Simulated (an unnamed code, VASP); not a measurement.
# Cross-check of Al32HO48 (start site: H_i (bond centre, by O)) between VASP and the unnamed code

Wanted: the spread between two codes on one cell, functional and k mesh. The cell is taken from a series of runs on this material, whose earlier steps may have relaxed, scaled, displaced or heated it; both programs get it as it stands.

Method: plane waves, with VASP 6.6.1 beside it; PBEsol, in the unnamed code.

## 1. Starting point

The cell holds 81 atoms: 32 Al, 48 O and 1 H. Cell: a = 10.278 Å, b = 10.278 Å, c = 10.278 Å, α = 55.3°, β = 55.3°, γ = 55.3°. It derives from Al2O3 (Al2O3 (R-3c)). Nearest the centre at fractional (0.526, 0.352, 0.449): Al2 at 0.84 Å, O61 at 1.04 Å, H81 at 1.70 Å, O42 at 2.12 Å, O59 at 2.18 Å, Al23 at 2.26 Å, O44 at 2.35 Å, O46 at 2.36 Å. The cell carries charge −1.

Coordinates:

```cif
data_structure
_symmetry_space_group_name_H-M 'P 1'
_symmetry_Int_Tables_number 1
_cell_length_a 10.2781
_cell_length_b 10.2781
_cell_length_c 10.2781
_cell_angle_alpha 55.345
_cell_angle_beta 55.345
_cell_angle_gamma 55.345
_cell_volume 684.72
loop_
_atom_site_label
_atom_site_type_symbol
_atom_site_fract_x
_atom_site_fract_y
_atom_site_fract_z
_atom_site_occupancy
Al1 Al 0.32755 0.32596 0.32717 1
Al2 Al 0.43571 0.43409 0.43531 1
Al3 Al 0.07424 0.07259 0.07383 1
Al4 Al 0.17614 0.17453 0.17572 1
Al5 Al 0.32371 0.32058 0.82731 1
Al6 Al 0.42739 0.42398 0.92730 1
Al7 Al 0.07446 0.07350 0.57334 1
Al8 Al 0.17675 0.17538 0.67557 1
Al9 Al 0.32215 0.82611 0.32332 1
Al10 Al 0.42562 0.92608 0.42700 1
Al11 Al 0.07511 0.57212 0.07406 1
Al12 Al 0.17698 0.67434 0.17638 1
Al13 Al 0.32402 0.82161 0.82264 1
Al14 Al 0.42627 0.92392 0.92447 1
Al15 Al 0.07227 0.57100 0.57396 1
Al16 Al 0.17227 0.67465 0.67737 1
Al17 Al 0.82774 0.32210 0.32177 1
Al18 Al 0.92770 0.42580 0.42521 1
Al19 Al 0.57371 0.07284 0.07474 1
Al20 Al 0.67596 0.17512 0.17660 1
Al21 Al 0.82300 0.32242 0.82285 1
Al22 Al 0.92486 0.42464 0.92515 1
Al23 Al 0.57434 0.07066 0.57220 1
Al24 Al 0.67779 0.17065 0.67588 1
Al25 Al 0.82324 0.82138 0.32362 1
Al26 Al 0.92554 0.92324 0.42585 1
Al27 Al 0.57259 0.57276 0.07190 1
Al28 Al 0.67630 0.67615 0.17190 1
Al29 Al 0.82386 0.82222 0.82349 1
Al30 Al 0.92575 0.92414 0.92537 1
Al31 Al 0.56432 0.56263 0.56388 1
Al32 Al 0.67243 0.67081 0.67204 1
O33 O 0.22036 0.03055 0.37315 1
O34 O 0.47215 0.12439 0.27942 1
O35 O 0.03216 0.37195 0.21995 1
O36 O 0.37355 0.21875 0.03175 1
O37 O 0.12600 0.27820 0.47176 1
O38 O 0.27981 0.47054 0.12561 1
O39 O 0.22152 0.02700 0.87491 1
O40 O 0.47238 0.12257 0.77737 1
O41 O 0.02445 0.37297 0.72300 1
O42 O 0.37518 0.22138 0.52989 1
O43 O 0.12366 0.27639 0.97299 1
O44 O 0.26126 0.46727 0.63829 1
O45 O 0.22298 0.52865 0.37481 1
O46 O 0.46882 0.63710 0.26090 1
O47 O 0.02861 0.87369 0.22112 1
O48 O 0.37456 0.72179 0.02408 1
O49 O 0.12417 0.77618 0.47198 1
O50 O 0.27800 0.97180 0.12325 1
O51 O 0.22219 0.52599 0.87541 1
O52 O 0.46971 0.62317 0.77661 1
O53 O 0.02659 0.87470 0.72160 1
O54 O 0.36128 0.73709 0.53073 1
O55 O 0.12467 0.77685 0.97099 1
O56 O 0.27659 0.97391 0.62502 1
O57 O 0.72342 0.02282 0.37418 1
O58 O 0.97342 0.12203 0.27760 1
O59 O 0.53028 0.37357 0.22260 1
O60 O 0.87532 0.21988 0.02820 1
O61 O 0.63874 0.25963 0.46844 1
O62 O 0.77780 0.47075 0.12380 1
O63 O 0.72199 0.02497 0.87594 1
O64 O 0.97138 0.12307 0.77807 1
O65 O 0.53115 0.35964 0.73834 1
O66 O 0.87581 0.22056 0.52724 1
O67 O 0.62540 0.27497 0.97515 1
O68 O 0.77701 0.46810 0.62440 1
O69 O 0.73875 0.52950 0.36088 1
O70 O 0.97554 0.62379 0.27618 1
O71 O 0.52763 0.87417 0.22182 1
O72 O 0.87633 0.72036 0.02621 1
O73 O 0.62480 0.77536 0.46933 1
O74 O 0.77846 0.96976 0.12429 1
O75 O 0.72018 0.52620 0.87359 1
O76 O 0.96781 0.62482 0.77926 1
O77 O 0.52783 0.87236 0.71981 1
O78 O 0.87396 0.71857 0.52745 1
O79 O 0.62643 0.77801 0.96746 1
O80 O 0.77964 0.96620 0.62605 1
H81 H 0.50007 0.49830 0.49961 1
```

## 2. VASP: single point, PBEsol

A single point takes one fixed geometry, so differences don't come from the geometry; what else differs is listed under the comparison.

Lines of VASP's logs that name or quote its potential files are left out.

Contents of INCAR:

```
SYSTEM = Al32HO48
PREC = Accurate
ENCUT = 520
EDIFF = 1E-06
NELM = 120
ISMEAR = -1
SIGMA = 0.01
LREAL = Auto
ALGO = Normal
GGA = PS
NELECT = 386
NBANDS = 256
LORBIT = 11
LWAVE = .FALSE.
LCHARG = .FALSE.
ISIF = 2
ISYM = 0
LASPH = .TRUE.
GGA_COMPAT = .FALSE.
EFERMI = MIDGAP
KPAR = 4
```

Contents of POSCAR:

```
Al32HO48
1.0
    4.7733053271      2.7558691155      8.6752450701
   -4.7733053271      2.7558691155      8.6752450701
    0.0000000000     -5.5117382311      8.6752450701
Al O H
32 48 1
Direct
    0.3275518573      0.3259600742      0.3271669884
    0.4357057138      0.4340935026      0.4353066820
    0.0742397320      0.0725920462      0.0738269796
    0.1761367480      0.1745332021      0.1757151525
    0.3237089589      0.3205791846      0.8273149336
    0.4273932231      0.4239777741      0.9273029380
    0.0744615241      0.0735016849      0.5733397199
    0.1767509537      0.1753839555      0.6755745099
    0.3221532649      0.8261108188      0.3233214533
    0.4256242623      0.9260757128      0.4269962201
    0.0751135440      0.5721215376      0.0740642724
    0.1769803763      0.6743355492      0.1763766637
    0.3240180736      0.8216118645      0.8226427913
    0.4262719100      0.9239156605      0.9244730085
    0.0722749508      0.5710040451      0.5739633497
    0.1722688591      0.6746506724      0.6773713558
    0.8277442798      0.3221045474      0.3217722980
    0.9276975292      0.4258040261      0.4252054039
    0.5737129791      0.0728412512      0.0747381646
    0.6759637195      0.1751240275      0.1765970463
    0.8229969624      0.3224242461      0.8228463107
    0.9248632987      0.4246396459      0.9251495691
    0.5743431656      0.0706573374      0.5722023889
    0.6777884640      0.1706540725      0.6758766577
    0.8232415649      0.8213833972      0.3236197454
    0.9255350154      0.9232375932      0.4258509573
    0.5725894096      0.5727594160      0.0718958730
    0.6763006823      0.6761513338      0.1719010082
    0.8238603863      0.8222212114      0.8234899379
    0.9257515324      0.9241397112      0.9253661680
    0.5643193715      0.5626342705      0.5638816641
    0.6724299189      0.6708136954      0.6720400926
    0.2203603592      0.0305486828      0.3731454788
    0.4721512702      0.1243934213      0.2794206777
    0.0321639372      0.3719462095      0.2199482289
    0.3735529151      0.2187478484      0.0317462095
    0.1260041283      0.2782012857      0.4717612511
    0.2798135688      0.4705425726      0.1256054742
    0.2215215563      0.0269954667      0.8749053652
    0.4723831063      0.1225731344      0.7773682387
    0.0244535091      0.3729744928      0.7230032998
    0.3751819215      0.2213761822      0.5298884794
    0.1236636903      0.2763924895      0.9729923937
    0.2612648983      0.4672712201      0.6382883465
    0.2229787642      0.5286542832      0.3748073386
    0.4688175697      0.6370981969      0.2609020729
    0.0286085041      0.8736866973      0.2211156413
    0.3745644009      0.7217853400      0.0240843856
    0.1241681015      0.7761789379      0.4719772138
    0.2779987753      0.9717970592      0.1232504149
    0.2221940794      0.5259890392      0.8754077614
    0.4697117740      0.6231746971      0.7766062643
    0.0265927403      0.8747002821      0.7216010887
    0.3612797927      0.7370924986      0.5307346671
    0.1246728445      0.7768537502      0.9709908319
    0.2765916671      0.9739134401      0.6250178312
    0.7234161524      0.0228216939      0.3741837240
    0.9734187214      0.1220276971      0.2776006036
    0.5302801891      0.3735701766      0.2226012470
    0.8753228510      0.2198828879      0.0282006325
    0.6387378539      0.2596308450      0.4684404659
    0.7778008600      0.4707505090      0.1237963716
    0.7219857722      0.0249688371      0.8759354233
    0.9713751444      0.1230747691      0.7780740462
    0.5311528509      0.3596442007      0.7383368884
    0.8758060289      0.2205569926      0.5272360458
    0.6253960078      0.2749744628      0.9751532064
    0.7770053649      0.4680987910      0.6243986983
    0.7387498660      0.5294958176      0.3608833359
    0.9755391328      0.6237914650      0.2761798401
    0.5276257811      0.8741681662      0.2218202605
    0.8763257034      0.7203646250      0.0262059464
    0.6247986081      0.7753633749      0.4693271456
    0.7784558635      0.9697552260      0.1242883316
    0.7201806335      0.5262043699      0.8735887606
    0.9678128669      0.6248162130      0.7792557520
    0.5278254716      0.8723596829      0.7198078832
    0.8739609359      0.7185705379      0.5274458351
    0.6264344689      0.7780081373      0.9674626780
    0.7796396435      0.9661971016      0.6260465698
    0.5000650858      0.4983025176      0.4996058588
```

Contents of KPOINTS:

```
Points of the shifted mesh
8
Reciprocal
 0.2500000000  0.2500000000  0.2500000000 1
 0.2500000000  0.2500000000  0.7500000000 1
 0.2500000000  0.7500000000  0.2500000000 1
 0.2500000000  0.7500000000  0.7500000000 1
 0.7500000000  0.2500000000  0.2500000000 1
 0.7500000000  0.2500000000  0.7500000000 1
 0.7500000000  0.7500000000  0.2500000000 1
 0.7500000000  0.7500000000  0.7500000000 1
```

The projector-augmented-wave data sets are Al, O and H (PBE family, release 64).

The run is started by

```
> mpirun -np 8 vasp_std
```

Numbers of over 12 decimals in the logs are rounded to 6 here.

Log:

```text
[banner, memory and clock lines left out]
running    8 mpi-ranks, on    1 nodes
[...]
|                                                                             |
|           W    W    AA    RRRRR   N    N  II  N    N   GGGG   !!!           |
|           W    W   A  A   R    R  NN   N  II  NN   N  G    G  !!!           |
|           W    W  A    A  R    R  N N  N  II  N N  N  G       !!!           |
|           W WW W  AAAAAA  RRRRR   N  N N  II  N  N N  G  GGG   !            |
|           WW  WW  A    A  R   R   N   NN  II  N   NN  G    G                |
|           W    W  A    A  R    R  N    N  II  N    N   GGGG   !!!           |
|                                                                             |
|     For optimal performance we recommend to set                             |
|       NCORE = 2 up to number-of-cores-per-socket                            |
|     NCORE specifies how many cores store one orbital (NPAR=cpu/NCORE).      |
|     This setting can greatly improve the performance of VASP for DFT.       |
[...]
DAV:   5    -0.679299880266E+03   -0.22974E-01   -0.22956E-01  4848   0.103E+00BRMIX: very serious problems
 the old and the new charge density differ
 old charge density:   385.00000 new  386.00000
BRMIX: very serious problems
 the old and the new charge density differ
 old charge density:   385.00000 new  386.00000
BRMIX: very serious problems
 the old and the new charge density differ
 old charge density:   385.00000 new  386.00000
BRMIX: very serious problems
 the old and the new charge density differ
 old charge density:   385.00000 new  386.00000
    0.471E+01
DAV:   6    -0.620527298524E+03    0.58773E+02   -0.23368E+02  4744   0.292E+01    0.172E+01
DAV:   7    -0.619953187097E+03    0.57411E+00   -0.52344E+00  4768   0.445E+00    0.929E+00
DAV:   8    -0.619613170086E+03    0.34002E+00   -0.62133E-01  4776   0.212E+00    0.235E+00
DAV:   9    -0.619609981924E+03    0.31882E-02   -0.12661E-01  5056   0.852E-01    0.855E-01
[...]
DAV:  13    -0.619612372870E+03   -0.30331E-05   -0.18297E-04  4824   0.386E-02    0.204E-02
DAV:  14    -0.619612369070E+03    0.37999E-05   -0.36041E-05  4880   0.165E-02    0.800E-03
DAV:  15    -0.619612369228E+03   -0.15827E-06   -0.87205E-06  4552   0.692E-03
   1 F= -.61961237E+03 E0= -.61961237E+03  d E =0.000000E+00
```

From OUTCAR (step 2):

```text
  FREE ENERGIE OF THE ION-ELECTRON SYSTEM (eV)
  ---------------------------------------------------
  free  energy   TOTEN  =      -619.6123692284 eV

  energy  without entropy=     -619.6123692284  energy(sigma->0) =     -619.61236923
```

The cell is charged against a uniform background.

The run ends at a pressure of 4.56 GPa, with forces up to 0.054 eV/Å.

## 3. The unnamed code: single point, PBEsol

The unnamed code runs on its PAW soft_1 files.

The same cell, functional, mesh and smearing now go to the unnamed code.

Contents of input.yaml:

```yaml
crystal:
  checkpoint: "../qm1.relax.run"
  host: checkpoint
total_charge: -1
basis:
  ecutwfc: 420
  xc_grid: 2
hamiltonian:
  xc: pbesol
  pseudopotentials: { kind: paw, paw: { folder: soft_1 }, xc_functional: pbe }
kpoints:
  mp_grid: { grid: [2, 2, 2], shift: [0.5, 0.5, 0.5] }
scf:
  occupations: { method: fermi_dirac, width: 0.01 }
  max_iter: 80
output:
  forces: true
  eigenvalues: true
  charged_corrections:
    epsilon: [3.29, 3.29, 3.26]
    static_epsilon: [9.66, 9.66, 11.75]
    defect_position: [0.525524, 0.35206, 0.448988]
  eigenstates: { localisation: true }
  populations: true
  band_densities: [{ bands: [v1, v1] }, { bands: [c1, c1] }]
  write_density: true
  write_potential: true
  volumetric_format: npy
checkpoint:
  read: "../qm1.relax.run"
  write: "../qm1.point.run"
  compress: false
  write_wavefunctions: false
  write_every: 100000
```

The run is started by

```
> dft run input.yaml --threads 4 --pin off --max-ram 7536MiB --backend cpu --events-out ev --progress --plain --runs-dir out
```

Log:

```text
crystal.checkpoint: the structure is that of <dir>, a `relax` run, at its step 14: its result, under pbesol at a charge of -1 e; 81 atoms read, 0 with a starting moment; crystal.structure_sha256 for this input is
Engine: dft, x86_64-unknown-linux-gnu
Pseudopotentials: kind: paw
Pseudopotential: Al, paw, valence charge 3, recommended cutoff 420 eV (normal), soft_1/Al.paw
Pseudopotential: O, paw, valence charge 6, recommended cutoff 420 eV (normal), soft_1/O.paw
Pseudopotential: H, paw, valence charge 1, recommended cutoff 420 eV (normal), soft_1/H.paw
Functional definition: PBEsol
  exchange = pbesol_x
  correlation = pbesol_c
Crystal: 81 atoms, lattice volume = 684.717 Å³
Basis set: ecut = 420 eV, 13355 PW (Γ), exchange–correlation on 144×144×144 points (8 copies of the dense FFT grid, shifted against one another)
Bands: 274, of which v1, the nominal top of the filled ones, is band 193 counted from 1 (192 counted from 0)
Symmetry: 1 space group operations
Space group: P1 (ITA 1), of the structure as read, at distance tolerance 8.8e-5 Å
k-points: 4 of 8 (time reversal used)
Non-local potential: Al, projectors of the file, l = 0: 2, l = 1: 2, l = 2: 1
Non-local potential: O, projectors of the file, l = 0: 2, l = 1: 2, l = 2: 1
Non-local potential: H, projectors of the file, l = 0: 2, l = 1: 1
PAW form: soft (Blöchl's): semilocal exchange-correlation on the pseudo side does not see the compensation charge
PAW frozen core: Al, regenerated for the run's functional, and the local potential with it (the file was generated under x = pbe(κ = 0.804, μ = 0.219515), c = pbe(β = 0.066725))
PAW frozen core: O, regenerated for the run's functional, and the local potential with it (the file was generated under x = pbe(κ = 0.804, μ = 0.219515), c = pbe(β = 0.066725))
PAW one-centre angular grid: Al, 110 points (default); XC on 64 Gauss nodes
PAW one-centre angular grid: O, 110 points (default); XC on 64 Gauss nodes
PAW one-centre angular grid: H, 110 points (default); XC on 64 Gauss nodes
Initial density: read from a saved state, or passed on in memory by an earlier SCF of this step, an earlier step, the calling program or the single point that the run made first
Initial wavefunctions: pseudopotential atomic-orbital guess — the wavefunctions supplied were not used: k-point sampling differs
Functional: x = pbesol(κ = 0.804, μ = 0.123457), c = pbesol(β = 0.046)
iter 1 solved again at ethr=3.33e-7 eV; its pass at ethr=3.10e-3 eV (dr2=1.29e-3 eV) is discarded
SCF iter   1: F=—  HF=-43832.241032 eV  |F-HF|=—  |Δ(HF+E_count)|=         —  Δρ=5.31e-4  dr2=1.71e-3  ethr=3.33e-7  ⟨swp⟩=8.5  Hψ=9073  notcnv=0  defer=3
preconditioner: auto → Resta (q_TF=auto, 2.480 Å⁻¹)  ε∞=3.6  [insulator: Δε(μ)=3.572 eV  Ē_g=17.333 eV  σ=0.010 eV  W_gap=1.00  n_scr=174 (ndim 8)  ℏωp=27.9 eV  f_vac=0.000  D(μ)=0.00/eV (n_scr^D=0)  ε∞_Penn≈3.6]
SCF iter   2: F=—  HF=-43832.240551 eV  |F-HF|=—  |Δ(HF+E_count)|=   4.80e-4  Δρ=2.28e-4  dr2=2.84e-4  ethr=3.33e-7  ⟨swp⟩=2.2  Hψ=1652  notcnv=0  defer=3
SCF iter   3: F=—  HF=-43832.240485 eV  |F-HF|=—  |Δ(HF+E_count)|=   6.67e-5  Δρ=7.70e-5  dr2=4.34e-5  ethr=7.36e-8  ⟨swp⟩=2.0  Hψ=1136  notcnv=0  defer=3
SCF iter   4: F=—  HF=-43832.240968 eV  |F-HF|=—  |Δ(HF+E_count)|=   4.84e-4  Δρ=2.22e-5  dr2=2.18e-6  ethr=1.12e-8  ⟨swp⟩=2.0  Hψ=1498  notcnv=0  defer=3
SCF iter   5: F=—  HF=-43832.240969 eV  |F-HF|=—  |Δ(HF+E_count)|=   2.67e-7  Δρ=1.36e-5  dr2=8.90e-7  ethr=5.66e-10  ⟨swp⟩=2.0  Hψ=1705  notcnv=0  defer=3
SCF iter   6: F=-43832.240969 eV  HF=-43832.240969 eV  |F-HF|=5.87e-9  |Δ(HF+E_count)|=   1.82e-7  Δρ=1.60e-6  dr2=1.23e-8  ethr=2.59e-11  ⟨swp⟩=11.2  Hψ=7550  notcnv=0
SCF 1 converged in 6 iterations: F = -43832.240969 eV  dr2 = 1.23e-8
  greatest PAW one-centre occupation: 0.859 electrons in one spin orbital (limit 2), on the O atom at site 64 (counted from 0), in its partial waves of l = 0
SCF converged after 6 iterations
Free energy (F): -43832.240969 eV
Harris-Foulkes:  -43832.240969 eV  (|F-HF|=5.87e-9)
Internal energy: -43832.240969 eV  (E = F + TS)
E sigma→0 (E₀):  -43832.240969 eV
Fermi energy:    12.220441 eV
--- Per-component energies (eV) ---
  E_band       = 479.889411
  E_kinetic    = 9130.154296
  E_local      = -15662.564088  (includes V_loc(G=0)·N_el)
  E_nonlocal   = 2831.853044
  E_hartree    = 5926.067868
  E_xc         = -4701.419328
  E_vxc        = -5442.343280  (∫ρ·V_xc dr)
  E_paw        = -22181.935181  (= ΣΔE_a)
  E_vpaw       = -2229.383783  (= ΣTr[D̂ρ^β])
  E_aug_tail   = 0.036904  (compensation charges beyond the density's cutoff)
  E_ewald      = -19176.740753
  E_core_change = 2.306270  (= ΣΔE_core)
  E_smearing   = -0.000000  (= −TS)
  E_closure    = -0.000000  (closes the sum)
  E_deformation_potential = -18.603674  (in the stress; not in F)
  Σ components = -43832.240969   (vs F -43832.240969, Δ=0.00e0)
[...]
k-point 2: bands = [... 189 lower, 7.3513, 7.4266, 7.4764, 10.4470, 14.8214, 15.2971, 15.7200, 16.0639, ... 77 higher]
  k-point 3: bands = [... 189 lower, 7.3511, 7.4266, 7.4764, 10.4470, 14.8214, 15.2971, 15.7199, 16.0638, ... 77 higher]
--- Löwdin populations: 81 sites ---
  site symbol       q [e]
     0     Al      1.7641
     1     Al      1.8115
     2     Al      1.7538
     3     Al      1.7538
     4      O      6.7796
     5      O      6.7760
     6      O      6.7796
     7      O      6.7796
     8      O      6.7760
     9      O      6.7760
    10     Al      1.7505
    11     Al      1.7557
    12     Al      1.7521
    13     Al      1.7543
    14      O      6.7785
    15      O      6.7771
    16      O      6.7778
    17      O      6.7790
    18      O      6.7787
    19      O      6.7807
    20     Al      1.7505
    21     Al      1.7558
    22     Al      1.7521
    23     Al      1.7543
[...]
73     Al      1.7641
    74      O      6.7760
    75      O      6.7796
    76      O      6.7760
    77      O      6.7760
    78      O      6.7796
    79      O      6.7796
    80      H      1.3102
  spilling = 0.007986 (of n_electrons = 386.000000)
--- Band densities, each state counted as filled ---
  window                                       electrons  max residual (eV)  cut levels
  bands: [v1, v1]                               2.000000             2.7e-9           0
  bands: [c1, c1]                               2.000000             6.3e-5           0
```

Wall time 28 s (4 threads of Intel Xeon 6975P-C (Granite Rapids), shared host); peak memory 3.6 GiB.

The column dr2 measures how far the density is from self-consistency, as an energy; F and HF (Harris–Foulkes) agree once it is small.

## 4. Comparison

Known differences besides the potentials themselves: the cutoff is 420 eV in the unnamed code and 520 eV in VASP (PREC = Accurate, projectors in real space); the unnamed code makes its cores anew for this functional, VASP keeps those of its PBE data sets. Total energies have different zeros and are not compared.

Both answers:

| quantity | unnamed code | VASP | difference |
| --- | --- | --- | --- |
| gap on the k mesh (eV) | 3.536 | 3.536 | -0.001 |

The largest component of a force difference here is 20 meV/Å. A gap on the mesh is an upper bound, since the band edges may lie between its points. The cell carries a charge of -1 e against a uniform background, so its pressure also hangs on how the neutralising background is counted, and in a defect's cell a gap may be the spacing between its levels.

## 5. Results

```yaml
difference_in_gap_on_the_k_mesh_single_point_pbesol: -5.2e-4 eV
```

The difference in gap on the k mesh is -5.2e-4 eV (single point, PBEsol), within the 0.08 eV picked in this series as the mark of a large difference. Such differences can come from data sets, numerical settings and the points named under the comparisons, not from the functional's error against experiment.

[Lines on the potential files, build, host, timing and source positions are cut from VASP's logs without a mark.]

[Logs are printed without paths, hosts, clocks, repeated set-up lines and the standing remarks that a program may print on its own settings, such as how far it seeks lower states.]

[Hosts, paths, dates, database ids (printed as entryN), source tags and the programs' standing remarks are cut or masked in the printed files.]

[VASP runs that did not converge can be left out without a line of their own.]
